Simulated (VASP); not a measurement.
# GdCoC2 (Amm2) in VASP: single point with PBE

Aim: the single point of GdCoC2 with PBE.

All numbers are computed with VASP 6.6.1; they aren't measurements. Logs are shortened: lines on timing, memory, paths and dates and some standing lists are left out, and cuts for length are marked.

**1. Starting point**

It takes space group Amm2 (No. 38, orthorhombic). The conventional cell has a = 3.643 Å, b = 4.484 Å, c = 6.004 Å, α = 90.00°, β = 90.00°, γ = 90.00°. Gd (site symmetry mm2) has 8 C at 2.66 to 2.68 Å and 6 Co at 2.94 to 2.97 Å as nearest neighbours. Co (site symmetry mm2) is surrounded by 4 C at 1.93 to 1.97 Å. C (site symmetry m) has 1 C at 1.37 Å as nearest neighbours.

The cell comes from a database or a generator and needn't be the stable form of this composition.

**2. Single point, PBE, collinear spin, typed start**

Contents of INCAR:

```
SYSTEM = GdCoC2
ALGO = Normal
EDIFF = 1E-7
ENCUT = 520
GGA = PE
ISIF = 2
ISMEAR = -1
ISPIN = 2
LASPH = .TRUE.
LCHARG = .FALSE.
LMAXMIX = 6
LORBIT = 11
LREAL = .FALSE.
LWAVE = .FALSE.
MAGMOM = -7 0 0 0
NBANDS = 30
NELM = 150
PREC = Accurate
SIGMA = 0.025
```

Contents of KPOINTS:

```
k-points
0
G
  7 7 7
  0 0 0
```

Contents of POSCAR:

```
GdCoC2
1.0
    3.6429925800      0.0000000000      0.0000000000
    0.0000000000      2.2418914550      3.0019500400
    0.0000000000     -2.2418914550      3.0019500400
Gd Co C
1 1 2
Direct
    0.0000000000      0.0038847200      0.0038847200
    0.5000000000      0.3882841200      0.3882841200
    0.5000000000      0.8496853800      0.5431332200
    0.5000000000      0.5431332200      0.8496853800
```

Potentials or basis: VASP PAW PBE potentials, release 64 (Gd, Co, C).

Command:

```bash
$ cat potpaw_PBE.64/Gd/POTCAR potpaw_PBE.64/Co/POTCAR potpaw_PBE.64/C/POTCAR > POTCAR
$ mpirun -np 1 vasp_std > vasp.out
```

OUTCAR:

```text
SYSTEM = GdCoC2
   EDIFF = 1E-7
   ENCUT = 520
   GGA = PE
   ISIF = 2
   ISMEAR = -1
   ISPIN = 2
   LASPH = .TRUE.
   LORBIT = 11
   LREAL = .FALSE.
   NELM = 150
   PREC = Accurate

 ion  position               nearest neighbor table
   1  0.000  0.004  0.004-   4 2.66   3 2.66   4 2.66   3 2.66   3 2.68   4 2.68   3 2.68   4 2.68
                             2 2.94   2 2.94   2 2.97   2 2.97   2 2.97   2 2.97
   2  0.500  0.388  0.388-   4 1.93   3 1.93   3 1.97   4 1.97   1 2.94   1 2.94   1 2.97   1 2.97
                             1 2.97   1 2.97
   3  0.500  0.850  0.543-   4 1.37   2 1.93   2 1.97   1 2.66   1 2.66   1 2.68   1 2.68
   4  0.500  0.543  0.850-   3 1.37   2 1.93   2 1.97   1 2.66   1 2.66   1 2.68   1 2.68

  LATTYP: Found a base centered orthorhombic cell.
 ALAT       =     4.4837829100
 B/A-ratio  =     1.3390255952
 C/A-ratio  =     0.8124819272

  Lattice vectors:

 A1 = (   0.0000000000,   2.2418914550,  -3.0019500400)
 A2 = (   0.0000000000,   2.2418914550,   3.0019500400)
 A3 = (   3.6429925800,   0.0000000000,   0.0000000000)

Analysis of symmetry for initial positions (statically):
=====================================================================
 Subroutine PRICEL returns:
 Original cell was already a primitive cell.

 Routine SETGRP: Setting up the symmetry group for a
 base centered orthorhombic supercell.

 Subroutine GETGRP returns: Found  4 space group operations
 (whereof  4 operations were pure point group operations)
 out of a pool of  8 trial point group operations.

The static configuration has the point symmetry C_2v.

Analysis of symmetry for dynamics (positions and initial velocities):
=====================================================================
 Subroutine PRICEL returns:
 Original cell was already a primitive cell.

 Routine SETGRP: Setting up the symmetry group for a
 base centered orthorhombic supercell.

 Subroutine GETGRP returns: Found  4 space group operations
 (whereof  4 operations were pure point group operations)
 out of a pool of  8 trial point group operations.

The dynamic configuration has the point symmetry C_2v.

Analysis of structural, dynamic, and magnetic symmetry:
=====================================================================
 Subroutine PRICEL returns:
 Original cell was already a primitive cell.

 Routine SETGRP: Setting up the symmetry group for a
 base centered orthorhombic supercell.

 Subroutine GETGRP returns: Found  4 space group operations
 (whereof  4 operations were pure point group operations)
 out of a pool of  8 trial point group operations.

The overall configuration has the point symmetry C_2v.

 Subroutine INISYM returns: Found  4 space group operations
 (whereof  4 operations are pure point group operations),
 and found     1 'primitive' translations

----------------------------------------------------------------------------------------

                                     Primitive cell

  volume of cell :      49.0350

  direct lattice vectors                    reciprocal lattice vectors
     3.642992580  0.000000000  0.000000000     0.274499598  0.000000000  0.000000000
     0.000000000  2.241891455  3.001950040     0.000000000  0.223025963  0.166558401
     0.000000000 -2.241891455  3.001950040     0.000000000 -0.223025963  0.166558401

  length of vectors
     3.642992580  3.746702729  3.746702729     0.274499598  0.278356392  0.278356392

  position of ions in fractional coordinates (direct lattice)
     0.000000000  0.003884720  0.003884720
     0.500000000  0.388284120  0.388284120
     0.500000000  0.849685380  0.543133220
     0.500000000  0.543133220  0.849685380

  ion indices of the primitive-cell ions
   primitive index   ion index
                 1           1
                 2           2
                 3           3
                 4           4

----------------------------------------------------------------------------------------

 KPOINTS: k-points

Automatic generation of k-mesh.
 Grid dimensions read from file:
 generate k-points for:    7    7    7

[... 22 lines left out ...]
  0.285714  0.000000  0.000000      2.000000
  0.428571  0.000000  0.000000      2.000000
  0.000000  0.142857 -0.000000      4.000000
  0.142857  0.142857 -0.000000      8.000000
[... 16 lines left out ...]
  0.285714  0.285714  0.142857      8.000000
  0.428571  0.285714  0.142857      8.000000
 [... further k-points ...]
   k-points           NKPTS =     64   k-points in BZ     NKDIM =     64   number of bands    NBANDS=     30
   number of dos      NEDOS =    301   number of ions     NIONS =      4
   total plane-waves  NPLWV =  21952
   dimension x,y,z NGX =    28 NGY =   28 NGZ =   28
   dimension x,y,z NGXF=    56 NGYF=   56 NGZF=   56
   ions per type =               1   1   2
   NGX,Y,Z   is equivalent  to a cutoff of  12.78, 12.42, 12.42 a.u.
   NGXF,Y,Z  is equivalent  to a cutoff of  25.56, 24.85, 24.85 a.u.
 SYSTEM =  GdCoC2
   PREC   = accura    normal or accurate (medium, high low for compatibility)
   ISTART =      0    job   : 0-new  1-cont  2-samecut
   ICHARG =      2    charge: 1-file 2-atom 10-const
   ISPIN  =      2    spin polarized calculation?
   LNONCOLLINEAR =      F non collinear calculations
   LSORBIT =      F    spin-orbit coupling
   LASPH  =      T    aspherical Exc in radial PAW
   ENCUT  =  520.0 eV  38.22 Ry    6.18 a.u.   6.77  6.97  6.97*2*pi/ulx,y,z
   NELM   =    150;   NELMIN=  2; NELMDL= -5     # of ELM steps
   EDIFF  = 0.1E-06   stopping-criterion for ELM
   LREAL  =      F    real-space projection
   EDIFFG = 0.1E-05   stopping-criterion for IOM
   NSW    =      0    number of steps for IOM
   IBRION =     -1    ionic relax: 0-MD 1-quasi-New 2-CG
   NFREE  =      0    steps in history (QN), initial steepest desc. (CG)
   ISIF   =      2    stress and relaxation
   ISYM   =      2    0-nonsym 1-usesym 2-fastsym
   POTIM  = 0.5000    time-step for ionic-motion
   TEBEG  =    0.0;   TEEND  =   0.0 temperature during run
   PSTRESS=    0.0 pullay stress
   NELECT =      35.0000    total number of electrons
   NUPDOWN=      -1.0000    fix difference up-down
   EMIN   =  10.00;   EMAX   =-10.00  energy-range for DOS
   EFERMI =   0.00;   METHOD = LEGACY
   ISMEAR =    -1;   SIGMA  =   0.03  broadening in eV -4-tet -1-fermi 0-gaus
   EFERMI_NEDOS =   21; number of points for ismear=-14 and -15
   IALGO  =     38    algorithm
   IMIX   =      4    mixing-type and parameters
     AMIX     =   0.40;   BMIX     =  1.00
     AMIX_MAG =   1.60;   BMIX_MAG =  1.00
  volume/ion in A,a.u.               =      12.26        82.73
  Fermi-wavevector in a.u.,A,eV,Ry     =   1.463060  2.764782 29.123868  2.140544
  Thomas-Fermi vector in A             =   2.579199
   LORBIT       =     11    0 simple, 1 ext, 2 COOP (PROOUT), +10 PAW based schemes
   GGA     = PE    functional components
   LHFCALC =     F    Hartree Fock is set to
   AEXX    =    0.0000 exact exchange contribution
   IVDW    =     0    specifies the selected vdW correction
   LEPSILON=     F    determine dielectric tensor
   LRPA    =     F    only Hartree local field effects (RPA)
 spin polarized calculation
  energy-cutoff  :      520.00
  volume of cell :       49.04
 maximum number of plane-waves:      1334
 NGX is ok and might be reduce to    28
   NGX = 13   NGY = 13   NGZ = 13

 number of electron      35.0000006 magnetization      -6.9790716

 Free energy of the ion-electron system (eV)
  ---------------------------------------------------
  ext. energy  EPLUGINS =         0.00000000
  ---------------------------------------------------
  free energy    TOTEN  =       -38.49676866 eV

  energy without entropy =      -38.49344368  energy(sigma->0) =      -38.49510617

 E-fermi :   6.4283     XC(G=0): -12.0250

 val. band max:        6.4256228563   @ k =   0.4286   0.1429   0.1429
 cond. band min:       6.4377602009   @ k =   0.4286   0.1429  -0.0000
 fundamental gap:      0.0121373446
 Fermi energy:         6.4282626411

 spin component 1

 k-point     1 :       0.0000    0.0000    0.0000
  band No.  band energies     occupation
      1     -35.0617      1.00000
      2     -13.3536      1.00000
      3     -13.3288      1.00000
      4     -13.3178      1.00000
      5      -8.9269      1.00000
      6      -1.4176      1.00000
[... 757 lines left out ...]
     28      14.7134      0.00000
     29      14.9704      0.00000

 [... further k-points ...]

 spin component 2

 k-point     1 :       0.0000    0.0000    0.0000
  band No.  band energies     occupation
      1     -38.1580      1.00000
      2     -15.5198      1.00000
      3     -15.4901      1.00000
      4     -15.4838      1.00000
      5      -8.9639      1.00000
      6      -1.4576      1.00000
[... 757 lines left out ...]
     28      13.9563      0.00000
     29      14.1714      0.00000

 [... further k-points ...]

 [bands above 29 left out]

------------------------ aborting loop because EDIFF is reached ----------------------------------------

  FORCE on cell =-STRESS in cart. coord.  units (eV):
  Direction    XX          YY          ZZ          XY          YZ          ZX
  --------------------------------------------------------------------------------------
  -------------------------------------------------------------------------------------
  Total        0.2553743      1.0337181      0.5880795      0.0000000      0.0000000      0.0000000
  in kB        8.3441362     33.7758568     19.2149954      0.0000000      0.0000000      0.0000000
  external PRESSURE =      20.4449961 kB  Pullay stress =       0.0000000 kB

 VOLUME and BASIS-vectors are now :
 -----------------------------------------------------------------------------
  energy-cutoff  :      520.00
  volume of cell :       49.04
      direct lattice vectors                 reciprocal lattice vectors
     3.642992580  0.000000000  0.000000000     0.274499598  0.000000000  0.000000000
     0.000000000  2.241891455  3.001950040     0.000000000  0.223025963  0.166558401
     0.000000000 -2.241891455  3.001950040     0.000000000 -0.223025963  0.166558401

 POSITION                                       TOTAL-FORCE (eV/Angst)
 -----------------------------------------------------------------------------------
      0.00000      0.00000      0.02332         0.000000      0.000000     -0.006286
      1.82150      0.00000      2.33122         0.000000      0.000000     -0.120640
      1.82150      0.68726      4.18117         0.000000      0.131652      0.063463
      1.82150     -0.68726      4.18117         0.000000     -0.131652      0.063463
 -----------------------------------------------------------------------------------
    total drift:                                0.000000      0.000000      0.000267

  FREE ENERGIE OF THE ION-ELECTRON SYSTEM (eV)
  ---------------------------------------------------
  free  energy   TOTEN  =       -38.4967686625 eV

  energy  without entropy=      -38.4934436754  energy(sigma->0) =      -38.49510617

 total charge

# of ion       s       p       d       f       tot
--------------------------------------------------
    1        2.028   5.641   0.534   7.031  15.234
    2        0.501   0.663   7.473   0.000   8.638
    3        0.876   1.596   0.000   0.000   2.472
    4        0.876   1.596   0.000   0.000   2.472
--------------------------------------------------
tot          4.281   9.496   8.008   7.031  28.815

 magnetization (x)

# of ion       s       p       d       f       tot
--------------------------------------------------
    1        0.005   0.080  -0.069  -6.774  -6.758
    2        0.005   0.001   0.004   0.000   0.010
    3        0.004   0.009   0.000   0.000   0.013
    4        0.004   0.009   0.000   0.000   0.013
--------------------------------------------------
tot          0.018   0.100  -0.065  -6.774  -6.722
```

Run time: 3.8 min. Hardware: 1 thread of AMD EPYC 9R45 (Zen 5), shared host; peak memory 0.27 GiB.

What came out:

```
Free energy                                           : -38.4968 eV
Pressure                                              : 2.0 GPa
Largest force                                         : 0.146 eV/Å
Band gap on the k mesh                                : none (metal or under the smearing width)
Net moment                                            : -6.98 μB per cell
Site moments                                          : Gd -6.76; Co +0.01; C +0.01 μB
Valence electrons inside the program's atomic spheres : Gd 15.23; Co 8.64; C 2.47
```

Forces on the atoms (eV/Å):
```
Gd   0.000  0.000 -0.006
Co   0.000  0.000 -0.121
C    0.000  0.132  0.063
C    0.000 -0.132  0.063
```

Caveat: spin-orbit coupling is left out, which moves the levels of the heavy elements; without U or exact exchange the f levels are misplaced, which can shift volumes. The state reached can hang on the start; a lower one may exist.
